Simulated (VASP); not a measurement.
# YN (Fm-3m) in VASP: a series of runs, part 2 of 2

VASP 6.6.1.

## Step 3: G0W0 quasiparticle levels, PBE

Contents of POSCAR:

```
YN
1.0
    0.0000000000      2.4385000000      2.4385000000
    2.4385000000      0.0000000000      2.4385000000
    2.4385000000      2.4385000000      0.0000000000
Y N
1 1
Direct
    0.0000000000      0.0000000000      0.0000000000
    0.5000000000      0.5000000000      0.5000000000
```

Contents of INCAR.step1:

```
PREC = Accurate
ENCUT = 450
EDIFF = 1E-8
ISMEAR = 0
SIGMA = 0.01
LREAL = F
LASPH = T
NELM = 60
ALGO = Normal
LWAVE = T
LCHARG = F
GGA = PE
```

Contents of INCAR.step2:

```
PREC = Accurate
ENCUT = 450
EDIFF = 1E-8
ISMEAR = 0
SIGMA = 0.01
LREAL = F
LASPH = T
NELM = 1
ALGO = Exact
LWAVE = T
LCHARG = F
GGA = PE
NBANDS = 124
LOPTICS = T
ISTART = 1
```

Contents of INCAR.step3:

```
PREC = Accurate
ENCUT = 450
EDIFF = 1E-8
ISMEAR = 0
SIGMA = 0.01
LREAL = F
LASPH = T
ALGO = EVGW0
LWAVE = F
LCHARG = F
GGA = PE
NELMGW = 1
NBANDS = 124
ENCUTGW = 100
NOMEGA = 48
PRECFOCK = Fast
ISTART = 1
NBANDSGW = 16
```

Contents of KPOINTS:

```
regular mesh
0
Gamma
  3 3 3
```

Potentials or basis: VASP PAW PBE potentials, release 64 (Y_sv_GW, N_GW).

Started as:

```bash
> cat potpaw_PBE.64/Y_sv_GW/POTCAR potpaw_PBE.64/N_GW/POTCAR > POTCAR
> cp INCAR.step1 INCAR
> mpirun -np 1 vasp_std > vasp.out
> cp INCAR.step2 INCAR
> mpirun -np 1 vasp_std > vasp.out
> cp INCAR.step3 INCAR
> mpirun -np 1 vasp_std > vasp.out
```

OUTCAR:

```text
PREC = Accurate
   ENCUT = 450
   EDIFF = 1E-8
   ISMEAR = 0
   LREAL = F
   LASPH = T
   GGA = PE
   NELMGW = 1
   ENCUTGW = 100
   PRECFOCK = Fast
   ISTART = 1

 Found      4 irreducible k-points:

 Following reciprocal coordinates:
            Coordinates               Weight
  0.000000  0.000000  0.000000      1.000000
  0.333333  0.000000  0.000000      8.000000
  0.333333  0.333333  0.000000      6.000000
 -0.333333  0.333333  0.000000     12.000000
   k-points           NKPTS =      4   k-points in BZ     NKDIM =     27   number of bands    NBANDS=    124
   number of dos      NEDOS =    301   number of ions     NIONS =      2
   total plane-waves  NPLWV =  13824
   dimension x,y,z NGX =    24 NGY =   24 NGZ =   24
   dimension x,y,z NGXF=    48 NGYF=   48 NGZF=   48
   ions per type =               1   1
   NGX,Y,Z   is equivalent  to a cutoff of  11.57, 11.57, 11.57 a.u.
   NGXF,Y,Z  is equivalent  to a cutoff of  23.14, 23.14, 23.14 a.u.
 SYSTEM =  unknown system
   PREC   = accura    normal or accurate (medium, high low for compatibility)
   ISTART =      1    job   : 0-new  1-cont  2-samecut
   ICHARG =      0    charge: 1-file 2-atom 10-const
   ISPIN  =      1    spin polarized calculation?
   LNONCOLLINEAR =      F non collinear calculations
   LSORBIT =      F    spin-orbit coupling
   LASPH  =      T    aspherical Exc in radial PAW
   ENCUT  =  450.0 eV  33.07 Ry    5.75 a.u.   5.96  5.96  5.96*2*pi/ulx,y,z
   NELM   =     60;   NELMIN=  2; NELMDL=  0     # of ELM steps
   EDIFF  = 0.1E-07   stopping-criterion for ELM
   LREAL  =      F    real-space projection
   EDIFFG = 0.1E-06   stopping-criterion for IOM
   NSW    =      0    number of steps for IOM
   IBRION =     -1    ionic relax: 0-MD 1-quasi-New 2-CG
   NFREE  =      0    steps in history (QN), initial steepest desc. (CG)
   ISIF   =      0    stress and relaxation
   ISYM   =      3    0-nonsym 1-usesym 2-fastsym
   POTIM  = 0.5000    time-step for ionic-motion
   TEBEG  =    0.0;   TEEND  =   0.0 temperature during run
   PSTRESS=    0.0 pullay stress
   NELECT =      16.0000    total number of electrons
   NUPDOWN=      -1.0000    fix difference up-down
   EMIN   =  10.00;   EMAX   =-10.00  energy-range for DOS
   EFERMI =   0.00;   METHOD = LEGACY
   ISMEAR =     0;   SIGMA  =   0.01  broadening in eV -4-tet -1-fermi 0-gaus
   EFERMI_NEDOS =   21; number of points for ismear=-14 and -15
   IALGO  =     38    algorithm
   IMIX   =      4    mixing-type and parameters
     AMIX     =   0.40;   BMIX     =  1.00
     AMIX_MAG =   1.60;   BMIX_MAG =  1.00
  volume/ion in A,a.u.               =      14.50        97.85
  Fermi-wavevector in a.u.,A,eV,Ry     =   1.342710  2.537353 24.529520  1.802869
  Thomas-Fermi vector in A             =   2.470842
   LORBIT       =      0    0 simple, 1 ext, 2 COOP (PROOUT), +10 PAW based schemes
   GGA     = PE    functional components
   LHFCALC =     T    Hartree Fock is set to
   PRECFOCK=fast      Normal, Fast or Accurate (Low or Medium for compatibility)
   ENCUT4O =  -1.0   cutoff for four orbital integrals eV
   NKREDX  =     1    reduce k-point grid by
   NKREDY  =     1    reduce k-point grid by
   NKREDZ  =     1    reduce k-point grid by
   AEXX    =    1.0000 exact exchange contribution
   HFSCREEN=    0.0000 screening length (either q_TF or 0.3 A-1)
   HFSCREENC=   0.0000 screening length for correlation (either q_TF or 0.3 A-1)
   ENCUTFOCK=  -1.0 apply spherical cutoff to Coloumb kernel
   IVDW    =     0    specifies the selected vdW correction
   LEPSILON=     F    determine dielectric tensor
   LRPA    =     F    only Hartree local field effects (RPA)
   LRPAFORCE           =     F    calculate RPA forces
   ENCUTGW             = 100.0    cutoff for response function in eV
   ENCUTGWSOFT         =  80.0    soft cutoff for Coulomb kernel in GW response function in eV
   ENCUTLF             =  -1.0    cutoff for local field effects
   NELMGW              =     1    number of iterations in solving QP/BSE equation
   NELMHF              =     1    number of iterations in the inner HF iteration
   NKREDLFX            =     1    NKREDLFY  =   1   NKREDLFZ  =   1
 non-spin polarized calculation
 Gauss-broadening in eV      SIGMA  =   0.01
  energy-cutoff  :      450.00
  volume of cell :       29.00
 maximum number of plane-waves:       634
  NGX = 14; NGY = 14; NGZ = 14
   NGX = 11   NGY = 11   NGZ = 11
 maximum number of plane-waves:        72
 NGX is ok and might be reduce to    14

 QP shifts <psi_nk| G(iteration)W_0 |psi_nk>: iteration 1
 for sc-GW calculations column KS-energies equals QP-energies in previous step
 and V_xc(KS)=  KS-energies - (<T + V_ion + V_H > + <T+V_H+V_ion>^1  + <V_x>^1)

 k-point   1 :       0.0000    0.0000    0.0000
  band No.  KS-energies  QP-energies   sigma(KS)   V_xc(KS)     V^pw_x(r,r')   Z            occupation Imag(sigma)

      1     -33.1403     -33.9834     -20.5842     -19.2364     -31.8877       0.6255       2.0000       1.3993
      2     -12.7957     -14.0067     -19.8890     -18.2226     -25.4885       0.7267       2.0000       0.5562
      3     -12.7957     -14.0067     -19.8890     -18.2226     -25.4885       0.7267       2.0000       0.5562
      4     -12.7957     -14.0067     -19.8890     -18.2226     -25.4885       0.7267       2.0000       0.5562
      5      -5.0720      -5.8319     -17.0445     -15.8803     -25.0804       0.6527       2.0000       1.1496
      6       7.8537       7.7145     -16.6942     -16.5049     -20.0026       0.7348       2.0000       0.2704
[... 8 lines left out ...]
     15      18.5421      18.4083      -8.3116      -8.1455      -2.3117       0.8059       0.0000      -0.6941
     16      31.1484      32.5650     -12.3138     -14.1054      -5.5387       0.7907       0.0000      -1.2750
[... 44 lines left out ...]
      1     -32.9879     -33.8396     -20.7100     -19.3688     -31.9563       0.6351       2.0000       1.4045
      2     -13.5386     -14.7103     -19.2030     -17.5697     -25.2671       0.7174       2.0000       0.7411
      3     -13.4134     -14.6371     -19.3681     -17.6667     -25.2020       0.7192       2.0000       0.6725
      4     -12.9876     -14.1997     -19.7336     -18.0557     -25.3788       0.7224       2.0000       0.5687
      5      -3.9481      -4.6950     -18.0400     -16.9502     -25.6596       0.6853       2.0000       1.0466
      6       5.0113       4.6079     -14.5014     -13.9479     -17.9221       0.7287       2.0000       0.3477
[... 8 lines left out ...]
     15      20.7814      21.4639     -12.2699     -13.1565      -5.7811       0.7697       0.0000      -0.8021
     16      20.8203      21.5142     -12.5583     -13.4698      -6.0424       0.7613       0.0000      -0.7615
```

OUTCAR.step1:

```text
PREC = Accurate
   ENCUT = 450
   EDIFF = 1E-8
   ISMEAR = 0
   LREAL = F
   LASPH = T
[... 165 lines left out ...]
 -----------------------------------------------------------------------------------
      0.00000      0.00000      0.00000        -0.000000     -0.000000      0.000000
      2.43850      2.43850      2.43850         0.000000      0.000000     -0.000000
 -----------------------------------------------------------------------------------
    total drift:                                0.000000     -0.000000     -0.000000

  FREE ENERGIE OF THE ION-ELECTRON SYSTEM (eV)
  ---------------------------------------------------
  free  energy   TOTEN  =       -20.1566940511 eV

  energy  without entropy=      -20.1566940511  energy(sigma->0) =      -20.15669405
```

OUTCAR.step2:

```text
PREC = Accurate
   ENCUT = 450
   EDIFF = 1E-8
   ISMEAR = 0
   LREAL = F
[... 533 lines left out ...]
     0.00000    65.80296    65.80296    65.80296     0.00000     0.00000    -0.00000
     2.08973    -9.87637    -9.87637    -9.87637     0.00000     0.00000    -0.00000
     4.17947     4.81305     4.81305     4.81305     0.00000     0.00000    -0.00000
     6.26920     7.12112     7.12112     7.12112    -0.00000    -0.00000     0.00000
     8.35893    -2.72215    -2.72215    -2.72215    -0.00000    -0.00000     0.00000
    10.44867    -1.94604    -1.94604    -1.94604    -0.00000    -0.00000     0.00000
[... 92 lines left out ...]
   204.79387     0.98030     0.98030     0.98030     0.00000    -0.00000    -0.00000
   206.88360     0.98072     0.98072     0.98072     0.00000    -0.00000    -0.00000
```

Run time: 1.7 min. Hardware: 1 thread of AMD EPYC, shared host; peak memory 0.15 GiB.

The run converged, but some of its settings lie outside the range that counts as converged, so its numbers aren't taken as properties of the crystal.

Results:

- Band gap on the k mesh, mean-field level: 0.52 eV, indirect (least direct gap 1.04 eV)
- Quasiparticle gap: 0.86 eV
- Least direct quasiparticle gap: 1.45 eV

Caveat: the k mesh is coarse (spacing up to 0.74 Å⁻¹), so the values aren't converged; the cutoff is under 1.25 times the usual one of these potentials, so pressure, stress and relaxed cells hold a basis-set (Pulay) error; bands, screening cutoff and mesh are small and nothing is extrapolated, so the quasiparticle values aren't converged; an odd mesh through Γ misses points on the zone boundary, where band edges often lie.

## Step 4: G0W0 quasiparticle levels, PBE

POSCAR is that of step 3.

INCAR.step1 is that of step 3.

INCAR.step2 is that of step 3.

INCAR.step3: that of step 3 with these lines changed.

```diff
@@ -13,3 +13,3 @@
 NBANDS = 124
-ENCUTGW = 100
+ENCUTGW = 150
 NOMEGA = 48
```

KPOINTS is that of step 3.

Potentials or basis: VASP PAW PBE potentials, release 64 (Y_sv_GW, N_GW).

Started as:

```bash
> cat potpaw_PBE.64/Y_sv_GW/POTCAR potpaw_PBE.64/N_GW/POTCAR > POTCAR
> cp INCAR.step1 INCAR
> mpirun -np 1 vasp_std > vasp.out
> cp INCAR.step2 INCAR
> mpirun -np 1 vasp_std > vasp.out
> cp INCAR.step3 INCAR
> mpirun -np 1 vasp_std > vasp.out
```

OUTCAR:

```text
PREC = Accurate
   ENCUT = 450
   EDIFF = 1E-8
   ISMEAR = 0
   LREAL = F
   LASPH = T
   GGA = PE
   NELMGW = 1
   ENCUTGW = 150
   PRECFOCK = Fast
   ISTART = 1

 Found      4 irreducible k-points:

 Following reciprocal coordinates:
            Coordinates               Weight
  0.000000  0.000000  0.000000      1.000000
  0.333333  0.000000  0.000000      8.000000
  0.333333  0.333333  0.000000      6.000000
 -0.333333  0.333333  0.000000     12.000000
   k-points           NKPTS =      4   k-points in BZ     NKDIM =     27   number of bands    NBANDS=    124
   number of dos      NEDOS =    301   number of ions     NIONS =      2
   total plane-waves  NPLWV =  13824
   dimension x,y,z NGX =    24 NGY =   24 NGZ =   24
   dimension x,y,z NGXF=    48 NGYF=   48 NGZF=   48
   ions per type =               1   1
   NGX,Y,Z   is equivalent  to a cutoff of  11.57, 11.57, 11.57 a.u.
   NGXF,Y,Z  is equivalent  to a cutoff of  23.14, 23.14, 23.14 a.u.
 SYSTEM =  unknown system
   PREC   = accura    normal or accurate (medium, high low for compatibility)
   ISTART =      1    job   : 0-new  1-cont  2-samecut
   ICHARG =      0    charge: 1-file 2-atom 10-const
   ISPIN  =      1    spin polarized calculation?
   LNONCOLLINEAR =      F non collinear calculations
   LSORBIT =      F    spin-orbit coupling
   LASPH  =      T    aspherical Exc in radial PAW
   ENCUT  =  450.0 eV  33.07 Ry    5.75 a.u.   5.96  5.96  5.96*2*pi/ulx,y,z
   NELM   =     60;   NELMIN=  2; NELMDL=  0     # of ELM steps
   EDIFF  = 0.1E-07   stopping-criterion for ELM
   LREAL  =      F    real-space projection
   EDIFFG = 0.1E-06   stopping-criterion for IOM
   NSW    =      0    number of steps for IOM
   IBRION =     -1    ionic relax: 0-MD 1-quasi-New 2-CG
   NFREE  =      0    steps in history (QN), initial steepest desc. (CG)
   ISIF   =      0    stress and relaxation
   ISYM   =      3    0-nonsym 1-usesym 2-fastsym
   POTIM  = 0.5000    time-step for ionic-motion
   TEBEG  =    0.0;   TEEND  =   0.0 temperature during run
   PSTRESS=    0.0 pullay stress
   NELECT =      16.0000    total number of electrons
   NUPDOWN=      -1.0000    fix difference up-down
   EMIN   =  10.00;   EMAX   =-10.00  energy-range for DOS
   EFERMI =   0.00;   METHOD = LEGACY
   ISMEAR =     0;   SIGMA  =   0.01  broadening in eV -4-tet -1-fermi 0-gaus
   EFERMI_NEDOS =   21; number of points for ismear=-14 and -15
   IALGO  =     38    algorithm
   IMIX   =      4    mixing-type and parameters
     AMIX     =   0.40;   BMIX     =  1.00
     AMIX_MAG =   1.60;   BMIX_MAG =  1.00
  volume/ion in A,a.u.               =      14.50        97.85
  Fermi-wavevector in a.u.,A,eV,Ry     =   1.342710  2.537353 24.529520  1.802869
  Thomas-Fermi vector in A             =   2.470842
   LORBIT       =      0    0 simple, 1 ext, 2 COOP (PROOUT), +10 PAW based schemes
   GGA     = PE    functional components
   LHFCALC =     T    Hartree Fock is set to
   PRECFOCK=fast      Normal, Fast or Accurate (Low or Medium for compatibility)
   ENCUT4O =  -1.0   cutoff for four orbital integrals eV
   NKREDX  =     1    reduce k-point grid by
   NKREDY  =     1    reduce k-point grid by
   NKREDZ  =     1    reduce k-point grid by
   AEXX    =    1.0000 exact exchange contribution
   HFSCREEN=    0.0000 screening length (either q_TF or 0.3 A-1)
   HFSCREENC=   0.0000 screening length for correlation (either q_TF or 0.3 A-1)
   ENCUTFOCK=  -1.0 apply spherical cutoff to Coloumb kernel
   IVDW    =     0    specifies the selected vdW correction
   LEPSILON=     F    determine dielectric tensor
   LRPA    =     F    only Hartree local field effects (RPA)
   LRPAFORCE           =     F    calculate RPA forces
   ENCUTGW             = 150.0    cutoff for response function in eV
   ENCUTGWSOFT         = 120.0    soft cutoff for Coulomb kernel in GW response function in eV
   ENCUTLF             =  -1.0    cutoff for local field effects
   NELMGW              =     1    number of iterations in solving QP/BSE equation
   NELMHF              =     1    number of iterations in the inner HF iteration
   NKREDLFX            =     1    NKREDLFY  =   1   NKREDLFZ  =   1
 non-spin polarized calculation
 Gauss-broadening in eV      SIGMA  =   0.01
  energy-cutoff  :      450.00
  volume of cell :       29.00
 maximum number of plane-waves:       634
  NGX = 14; NGY = 14; NGZ = 14
   NGX = 11   NGY = 11   NGZ = 11
 maximum number of plane-waves:       129

 QP shifts <psi_nk| G(iteration)W_0 |psi_nk>: iteration 1
 for sc-GW calculations column KS-energies equals QP-energies in previous step
 and V_xc(KS)=  KS-energies - (<T + V_ion + V_H > + <T+V_H+V_ion>^1  + <V_x>^1)

 k-point   1 :       0.0000    0.0000    0.0000
  band No.  KS-energies  QP-energies   sigma(KS)   V_xc(KS)     V^pw_x(r,r')   Z            occupation Imag(sigma)

      1     -33.1403     -33.9967     -20.6147     -19.2364     -31.8877       0.6214       2.0000       1.4425
      2     -12.7957     -14.0952     -20.0175     -18.2226     -25.4885       0.7240       2.0000       0.5576
      3     -12.7957     -14.0952     -20.0175     -18.2226     -25.4885       0.7240       2.0000       0.5576
      4     -12.7957     -14.0952     -20.0175     -18.2226     -25.4885       0.7240       2.0000       0.5576
      5      -5.0720      -5.9366     -17.2142     -15.8803     -25.0804       0.6482       2.0000       1.1723
      6       7.8537       7.5970     -16.8558     -16.5049     -20.0026       0.7315       2.0000       0.2652
[... 8 lines left out ...]
     15      18.5421      18.4440      -8.2671      -8.1455      -2.3117       0.8071       0.0000      -0.6959
     16      31.1484      32.4877     -12.4077     -14.1054      -5.5387       0.7889       0.0000      -1.2741
[... 44 lines left out ...]
      1     -32.9879     -33.8488     -20.7333     -19.3688     -31.9563       0.6309       2.0000       1.4490
      2     -13.5386     -14.7910     -19.3232     -17.5697     -25.2671       0.7142       2.0000       0.7504
      3     -13.4134     -14.7198     -19.4910     -17.6667     -25.2020       0.7162       2.0000       0.6772
      4     -12.9876     -14.2870     -19.8612     -18.0557     -25.3788       0.7197       2.0000       0.5710
      5      -3.9481      -4.8192     -18.2236     -16.9502     -25.6596       0.6841       2.0000       1.0838
      6       5.0113       4.5433     -14.5921     -13.9479     -17.9221       0.7264       2.0000       0.3448
[... 8 lines left out ...]
     15      20.7814      21.4354     -12.3102     -13.1565      -5.7811       0.7728       0.0000      -0.8157
     16      20.8203      21.4727     -12.6138     -13.4698      -6.0424       0.7621       0.0000      -0.7717
```

OUTCAR.step1:

```text
PREC = Accurate
   ENCUT = 450
   EDIFF = 1E-8
   ISMEAR = 0
   LREAL = F
   LASPH = T
[... 165 lines left out ...]
 -----------------------------------------------------------------------------------
      0.00000      0.00000      0.00000        -0.000000     -0.000000      0.000000
      2.43850      2.43850      2.43850         0.000000      0.000000     -0.000000
 -----------------------------------------------------------------------------------
    total drift:                                0.000000     -0.000000     -0.000000

  FREE ENERGIE OF THE ION-ELECTRON SYSTEM (eV)
  ---------------------------------------------------
  free  energy   TOTEN  =       -20.1566940511 eV

  energy  without entropy=      -20.1566940511  energy(sigma->0) =      -20.15669405
```

Run time: 100 s. Hardware: 1 thread of AMD EPYC, shared host; peak memory 0.15 GiB.

These settings aren't checked as converged: the numbers below hold their error.

What came out:

```yaml
Band_gap_on_the_k_mesh_mean-field_level: 0.52 eV, indirect (least direct gap 1.04 eV)
Quasiparticle_gap: 0.98 eV
Least_direct_quasiparticle_gap: 1.56 eV
```

Caveat: the k mesh is coarse (spacing up to 0.74 Å⁻¹), so the values aren't converged; the cutoff is under 1.25 times the usual one of these potentials, so pressure, stress and relaxed cells hold a basis-set (Pulay) error; bands, screening cutoff and mesh are small and nothing is extrapolated, so the quasiparticle values aren't converged; an odd mesh through Γ misses points on the zone boundary, where band edges often lie.

## Step 5: For comparison

An earlier run on the cell as given: functional PBE; potentials or basis VASP PAW PBE potentials, release 64 (Y_sv, N); cutoff 520 eV; k mesh 9 × 9 × 9; occupations fermi-dirac, width 0.05 eV; no spin polarisation.

* Pressure: 2.8 GPa
* Band gap on the k mesh: 0.24 eV, indirect (least direct gap 0.64 eV)
